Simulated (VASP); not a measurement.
# MnBe3 (Pm-3m) in VASP: notebook

The runs below take MnBe3 through single point, with r2SCAN.

Program: VASP 6.6.1. These are calculated values, not measurements. Logs are shortened: lines on timing, memory, paths and dates and some standing lists are left out, and cuts for length are marked.

### Step 1. The cell of the first run

It takes space group Pm-3m (No. 221, cubic). Conventional cell: a = 3.252 Å, b = 3.252 Å, c = 3.252 Å, α = 90.00°, β = 90.00°, γ = 90.00°. Be (site symmetry 4/mmm) has 8 Be at 2.30 Å and 4 Mn at 2.30 Å within 3.0 Å. Within 3.0 Å of Mn (site symmetry m-3m) lie 12 Be at 2.30 Å.

### Step 2. Single point, r2SCAN, collinear spin, ferromagnetic start

Contents of POSCAR:

```
MnBe3
1.0
    3.2517445267      0.0000000000      0.0000000000
    0.0000000000      3.2517445267      0.0000000000
    0.0000000000      0.0000000000      3.2517445267
Be Mn
3 1
Direct
    0.0000000000      0.5000000000      0.5000000000
    0.5000000000      0.0000000000      0.5000000000
    0.5000000000      0.5000000000      0.0000000000
    0.0000000000      0.0000000000      0.0000000000
```

Contents of INCAR.step1:

```
PREC     = Accurate       # precision mode
ENCUT    = 520            # plane-wave cutoff, eV
ISMEAR   = 0              # smearing method
SIGMA    = 0.05           # smearing width, eV
LREAL    = False          # projectors in reciprocal space
LASPH    = True           # aspherical terms in the spheres
NELM     = 150            # most SCF steps
ISPIN    = 2              # spin polarisation
MAGMOM   = 0 0 0 4        # initial moments
LMAXMIX  = 4              # l up to which the mixer works
NBANDS   = 22             # bands
GGA      = PE             # functional
ALGO     = Normal         # electronic algorithm
EDIFF    = 1E-4           # SCF threshold, eV
LWAVE    = True           # write WAVECAR
LCHARG   = False          # write CHGCAR
```

Contents of INCAR.step2:

```
PREC     = Accurate       # precision mode
ENCUT    = 520            # plane-wave cutoff, eV
EDIFF    = 1E-7           # SCF threshold, eV
ISMEAR   = 0              # smearing method
SIGMA    = 0.05           # smearing width, eV
LREAL    = False          # projectors in reciprocal space
LASPH    = True           # aspherical terms in the spheres
NELM     = 150            # most SCF steps
ALGO     = Normal         # electronic algorithm
ISIF     = 2              # what is computed and relaxed
LWAVE    = False          # write WAVECAR
LCHARG   = True           # write CHGCAR
ISPIN    = 2              # spin polarisation
MAGMOM   = 0 0 0 4        # initial moments
LORBIT   = 11             # projections on sites
LMAXMIX  = 4              # l up to which the mixer works
METAGGA  = R2SCAN         # meta-GGA
LMIXTAU  = True         
LELF     = True           # ELF
LVHAR    = True         
NBANDS   = 22             # bands
ISTART   = 1
```

Contents of KPOINTS:

```
Automatic mesh
0
Gamma
  10 10 10
```

Potentials or basis: VASP PAW PBE potentials, release 64 (Be, Mn_pv).

Started as:

```console
$ cat potpaw_PBE.64/Be/POTCAR potpaw_PBE.64/Mn_pv/POTCAR > POTCAR
$ cp INCAR.step1 INCAR
$ mpirun -np 1 vasp_std > vasp.out
$ cp INCAR.step2 INCAR
$ mpirun -np 1 vasp_std > vasp.out
```

OUTCAR:

```text
PREC = Accurate
   ENCUT = 520
   EDIFF = 1E-7
   ISMEAR = 0
   LREAL = False
   LASPH = True
   NELM = 150
   ISIF = 2
   ISPIN = 2
   LORBIT = 11
   METAGGA = R2SCAN
   ISTART = 1

 ion  position               nearest neighbor table
   1  0.000  0.500  0.500-   2 2.30   3 2.30   4 2.30   3 2.30   4 2.30   2 2.30   4 2.30   4 2.30
                             2 2.30   3 2.30   3 2.30   2 2.30
   2  0.500  0.000  0.500-   1 2.30   3 2.30   4 2.30   3 2.30   4 2.30   1 2.30   3 2.30   3 2.30
                             1 2.30   4 2.30   4 2.30   1 2.30
   3  0.500  0.500  0.000-   1 2.30   2 2.30   4 2.30   1 2.30   2 2.30   2 2.30   4 2.30   2 2.30
                             1 2.30   4 2.30   1 2.30   4 2.30
   4  0.000  0.000  0.000-   1 2.30   2 2.30   3 2.30   1 2.30   2 2.30   1 2.30   3 2.30   1 2.30
                             2 2.30   3 2.30   2 2.30   3 2.30

  LATTYP: Found a simple cubic cell.
 ALAT       =     3.2517445267

  Lattice vectors:

 A1 = (   3.2517445267,   0.0000000000,   0.0000000000)
 A2 = (   0.0000000000,   3.2517445267,   0.0000000000)
 A3 = (   0.0000000000,   0.0000000000,   3.2517445267)

Analysis of symmetry for initial positions (statically):
=====================================================================
 Subroutine PRICEL returns:
 Original cell was already a primitive cell.

 Routine SETGRP: Setting up the symmetry group for a
 simple cubic supercell.

 Subroutine GETGRP returns: Found 48 space group operations
 (whereof 48 operations were pure point group operations)
 out of a pool of 48 trial point group operations.

The static configuration has the point symmetry O_h .

Analysis of symmetry for dynamics (positions and initial velocities):
=====================================================================
 Subroutine PRICEL returns:
 Original cell was already a primitive cell.

 Routine SETGRP: Setting up the symmetry group for a
 simple cubic supercell.

 Subroutine GETGRP returns: Found 48 space group operations
 (whereof 48 operations were pure point group operations)
 out of a pool of 48 trial point group operations.

The dynamic configuration has the point symmetry O_h .

Analysis of structural, dynamic, and magnetic symmetry:
=====================================================================
 Subroutine PRICEL returns:
 Original cell was already a primitive cell.

 Routine SETGRP: Setting up the symmetry group for a
 simple cubic supercell.

 Subroutine GETGRP returns: Found 48 space group operations
 (whereof 48 operations were pure point group operations)
 out of a pool of 48 trial point group operations.

The overall configuration has the point symmetry O_h .

 Subroutine INISYM returns: Found 48 space group operations
 (whereof 48 operations are pure point group operations),
 and found     1 'primitive' translations

----------------------------------------------------------------------------------------

                                     Primitive cell

  volume of cell :      34.3834

  direct lattice vectors                    reciprocal lattice vectors
     3.251744527  0.000000000  0.000000000     0.307527234  0.000000000  0.000000000
     0.000000000  3.251744527  0.000000000     0.000000000  0.307527234  0.000000000
     0.000000000  0.000000000  3.251744527     0.000000000  0.000000000  0.307527234

  length of vectors
     3.251744527  3.251744527  3.251744527     0.307527234  0.307527234  0.307527234

  position of ions in fractional coordinates (direct lattice)
     0.000000000  0.500000000  0.500000000
     0.500000000  0.000000000  0.500000000
     0.500000000  0.500000000  0.000000000
     0.000000000  0.000000000  0.000000000

  ion indices of the primitive-cell ions
   primitive index   ion index
                 1           1
                 2           2
                 3           3
                 4           4

----------------------------------------------------------------------------------------

 KPOINTS: Automatic mesh

Automatic generation of k-mesh.
 Grid dimensions read from file:
 generate k-points for:   10   10   10

 Generating k-lattice:

  Cartesian coordinates                     Fractional coordinates (reciprocal lattice)
     0.030752723  0.000000000  0.000000000     0.100000000  0.000000000  0.000000000
     0.000000000  0.030752723  0.000000000     0.000000000  0.100000000  0.000000000
     0.000000000  0.000000000  0.030752723     0.000000000  0.000000000  0.100000000

  Length of vectors
     0.030752723  0.030752723  0.030752723

  Shift w.r.t. Gamma in fractional coordinates (k-lattice)
     0.000000000  0.000000000  0.000000000

 Subroutine IBZKPT returns following result:
 ===========================================

 Found     56 irreducible k-points:

 Following reciprocal coordinates:
            Coordinates               Weight
  0.000000  0.000000  0.000000      1.000000
  0.100000  0.000000  0.000000      6.000000
  0.200000  0.000000  0.000000      6.000000
  0.300000  0.000000  0.000000      6.000000
  0.400000  0.000000  0.000000      6.000000
  0.500000  0.000000  0.000000      3.000000
[... 16 lines left out ...]
  0.200000  0.100000  0.100000     24.000000
  0.300000  0.100000  0.100000     24.000000
 [... further k-points ...]
   k-points           NKPTS =     56   k-points in BZ     NKDIM =     56   number of bands    NBANDS=     22
   number of dos      NEDOS =    301   number of ions     NIONS =      4
   total plane-waves  NPLWV =  13824
   dimension x,y,z NGX =    24 NGY =   24 NGZ =   24
   dimension x,y,z NGXF=    48 NGYF=   48 NGZF=   48
   ions per type =               3   1
   NGX,Y,Z   is equivalent  to a cutoff of  12.27, 12.27, 12.27 a.u.
   NGXF,Y,Z  is equivalent  to a cutoff of  24.54, 24.54, 24.54 a.u.
 SYSTEM =  unknown system
   PREC   = accura    normal or accurate (medium, high low for compatibility)
   ISTART =      1    job   : 0-new  1-cont  2-samecut
   ICHARG =      0    charge: 1-file 2-atom 10-const
   ISPIN  =      2    spin polarized calculation?
   LNONCOLLINEAR =      F non collinear calculations
   LSORBIT =      F    spin-orbit coupling
   LASPH  =      T    aspherical Exc in radial PAW
   ENCUT  =  520.0 eV  38.22 Ry    6.18 a.u.   6.05  6.05  6.05*2*pi/ulx,y,z
   NELM   =    150;   NELMIN=  2; NELMDL=  0     # of ELM steps
   EDIFF  = 0.1E-06   stopping-criterion for ELM
   LREAL  =      F    real-space projection
   EDIFFG = 0.1E-05   stopping-criterion for IOM
   NSW    =      0    number of steps for IOM
   IBRION =     -1    ionic relax: 0-MD 1-quasi-New 2-CG
   NFREE  =      0    steps in history (QN), initial steepest desc. (CG)
   ISIF   =      2    stress and relaxation
   ISYM   =      2    0-nonsym 1-usesym 2-fastsym
   POTIM  = 0.5000    time-step for ionic-motion
   TEBEG  =    0.0;   TEEND  =   0.0 temperature during run
   PSTRESS=    0.0 pullay stress
   NELECT =      19.0000    total number of electrons
   NUPDOWN=      -1.0000    fix difference up-down
   EMIN   =  10.00;   EMAX   =-10.00  energy-range for DOS
   EFERMI =   0.00;   METHOD = LEGACY
   ISMEAR =     0;   SIGMA  =   0.05  broadening in eV -4-tet -1-fermi 0-gaus
   EFERMI_NEDOS =   21; number of points for ismear=-14 and -15
   IALGO  =     38    algorithm
   IMIX   =      4    mixing-type and parameters
     AMIX     =   0.40;   BMIX     =  1.00
     AMIX_MAG =   1.60;   BMIX_MAG =  1.00
  volume/ion in A,a.u.               =       8.60        58.01
  Fermi-wavevector in a.u.,A,eV,Ry     =   1.343413  2.538683 24.555238  1.804759
  Thomas-Fermi vector in A             =   2.471489
   LORBIT       =     11    0 simple, 1 ext, 2 COOP (PROOUT), +10 PAW based schemes
   METAGGA = R2SCAN    functional components
   LHFCALC =     F    Hartree Fock is set to
   AEXX    =    0.0000 exact exchange contribution
   IVDW    =     0    specifies the selected vdW correction
   LEPSILON=     F    determine dielectric tensor
   LRPA    =     F    only Hartree local field effects (RPA)
 spin polarized calculation
 Gauss-broadening in eV      SIGMA  =   0.05
  energy-cutoff  :      520.00
  volume of cell :       34.38
 maximum number of plane-waves:       952
   NGX = 13   NGY = 13   NGZ = 13

 number of electron      19.0000019 magnetization       1.2935997

 Free energy of the ion-electron system (eV)
  ---------------------------------------------------
  ext. energy  EPLUGINS =         0.00000000
  ---------------------------------------------------
  free energy    TOTEN  =       -28.27458182 eV

  energy without entropy =      -28.27367361  energy(sigma->0) =      -28.27412772

 E-fermi :   7.4626     XC(G=0): -12.5435

 val. band max:        7.4390612309   @ k =   0.4000   0.2000   0.0000
 cond. band min:       7.4634334064   @ k =   0.5000   0.2000   0.0000
 fundamental gap:      0.0243721755
 Fermi energy:         7.4626236109

 spin component 1

 k-point     1 :       0.0000    0.0000    0.0000
  band No.  band energies     occupation
      1     -42.8809      1.00000
      2     -42.8809      1.00000
      3     -42.8809      1.00000
      4      -3.0198      1.00000
      5       4.3502      1.00000
      6       4.3502      1.00000
[... 13 lines left out ...]
     20      22.4070      0.00000
     21      22.4071      0.00000
[... 529 lines left out ...]
 k-point    24 :       0.3000    0.1000    0.1000
  band No.  band energies     occupation
      1     -42.8973      1.00000
      2     -42.8816      1.00000
      3     -42.8815      1.00000
      4      -1.6522      1.00000
      5       2.6079      1.00000
      6       4.2098      1.00000
[... 13 lines left out ...]
     20      21.9250      0.00000
     21      22.7547      0.00000

 [... further k-points ...]

 spin component 2

 k-point     1 :       0.0000    0.0000    0.0000
  band No.  band energies     occupation
      1     -40.5326      1.00000
      2     -40.5326      1.00000
      3     -40.5326      1.00000
      4      -3.2326      1.00000
      5       6.1337      1.00000
      6       6.1339      1.00000
[... 13 lines left out ...]
     20      22.4374      0.00000
     21      22.4374      0.00000
[... 529 lines left out ...]
 k-point    24 :       0.3000    0.1000    0.1000
  band No.  band energies     occupation
      1     -40.5522      1.00000
      2     -40.5333      1.00000
      3     -40.5331      1.00000
      4      -1.8544      1.00000
      5       2.6560      1.00000
      6       5.4175      1.00000
[... 13 lines left out ...]
     20      21.8297      0.00000
     21      22.8413      0.00000

 [... further k-points ...]

 [bands above 21 left out]

------------------------ aborting loop because EDIFF is reached ----------------------------------------

  FORCE on cell =-STRESS in cart. coord.  units (eV):
  Direction    XX          YY          ZZ          XY          YZ          ZX
  --------------------------------------------------------------------------------------
  -------------------------------------------------------------------------------------
  Total        0.0953046      0.0953046      0.0953046     -0.0000000     -0.0000000      0.0000000
  in kB        4.4409439      4.4409439      4.4409439     -0.0000000     -0.0000000      0.0000000
  external PRESSURE =       4.4409439 kB  Pullay stress =       0.0000000 kB

 VOLUME and BASIS-vectors are now :
 -----------------------------------------------------------------------------
  energy-cutoff  :      520.00
  volume of cell :       34.38
      direct lattice vectors                 reciprocal lattice vectors
     3.251744527  0.000000000  0.000000000     0.307527234  0.000000000  0.000000000
     0.000000000  3.251744527  0.000000000     0.000000000  0.307527234  0.000000000
     0.000000000  0.000000000  3.251744527     0.000000000  0.000000000  0.307527234

 POSITION                                       TOTAL-FORCE (eV/Angst)
 -----------------------------------------------------------------------------------
      0.00000      1.62587      1.62587         0.000000      0.000000      0.000000
      1.62587      0.00000      1.62587         0.000000      0.000000      0.000000
      1.62587      1.62587      0.00000         0.000000      0.000000      0.000000
      0.00000      0.00000      0.00000         0.000000      0.000000      0.000000
 -----------------------------------------------------------------------------------
    total drift:                                0.000000      0.000000      0.000000

  FREE ENERGIE OF THE ION-ELECTRON SYSTEM (eV)
  ---------------------------------------------------
  free  energy   TOTEN  =       -28.2745818240 eV

  energy  without entropy=      -28.2736736062  energy(sigma->0) =      -28.27412772

 total charge

# of ion       s       p       d       tot
------------------------------------------
    1        0.457   0.734   0.000   1.191
    2        0.457   0.734   0.000   1.191
    3        0.457   0.734   0.000   1.191
    4        0.371   6.371   5.262  12.004
--------------------------------------------------
tot          1.742   8.574   5.262  15.578

 magnetization (x)

# of ion       s       p       d       tot
------------------------------------------
    1       -0.020  -0.065   0.000  -0.085
    2       -0.020  -0.065   0.000  -0.085
    3       -0.020  -0.065   0.000  -0.085
    4        0.013  -0.012   1.649   1.650
--------------------------------------------------
tot         -0.048  -0.206   1.649   1.395
```

Run time: 3.7 min. Hardware: 1 thread of Intel Xeon Platinum 8259CL at 2.50GHz (Skylake/Cascade Lake), shared host; peak memory 0.2 GiB.

Results:

```yaml
Free_energy: -28.2746 eV
Pressure: 0.4 GPa
Net_moment: 1.29 μB per cell
Site_moments: Be -0.09; Mn +1.65 μB
Valence_electrons_inside_the_program's_atomic_spheres: Be 1.19; Mn 12.00
```

Levels at points of the mesh, in eV from the Fermi level:
Spin up:
```csv
k point,band 8,band 9,band 10,band 11,band 12,band 13
"(0.00, 0.00, 0.00)",-0.93,-0.93,-0.20,-0.20,-0.20,6.55
"(0.50, 0.00, 0.00)",-2.56,-0.84,-0.72,4.49,4.49,5.17
"(0.50, 0.50, 0.00)",-2.00,-2.00,-0.83,0.09,0.57,5.84
"(0.50, 0.50, 0.50)",-2.44,-2.44,-2.44,-0.75,-0.75,4.64
```
Spin down:
| k point | band 5 | band 6 | band 7 | band 8 | band 9 | band 10 | band 11 | band 12 | band 13 | band 14 |
| --- | --- | --- | --- | --- | --- | --- | --- | --- | --- | --- |
| (0.00, 0.00, 0.00) | -1.33 | -1.33 | -0.45 | -0.45 | -0.45 | 0.62 | 0.62 | 0.62 | 6.96 | 9.78 |
| (0.50, 0.00, 0.00) | -7.62 | -1.72 | -1.72 | -1.49 | 0.74 | 2.04 | 4.31 | 4.31 | 5.69 | 5.69 |
| (0.50, 0.50, 0.00) | -4.96 | -4.19 | -4.19 | -0.87 | -0.87 | 1.90 | 2.08 | 2.50 | 5.59 | 9.21 |
| (0.50, 0.50, 0.50) | -2.83 | -2.83 | -2.83 | -2.72 | -2.72 | -2.72 | 2.22 | 2.22 | 5.24 | 5.91 |

Caveat: the PAW data sets were made with another functional, which shifts forces and pressure a little.

(Continued in part 2 of 2.)
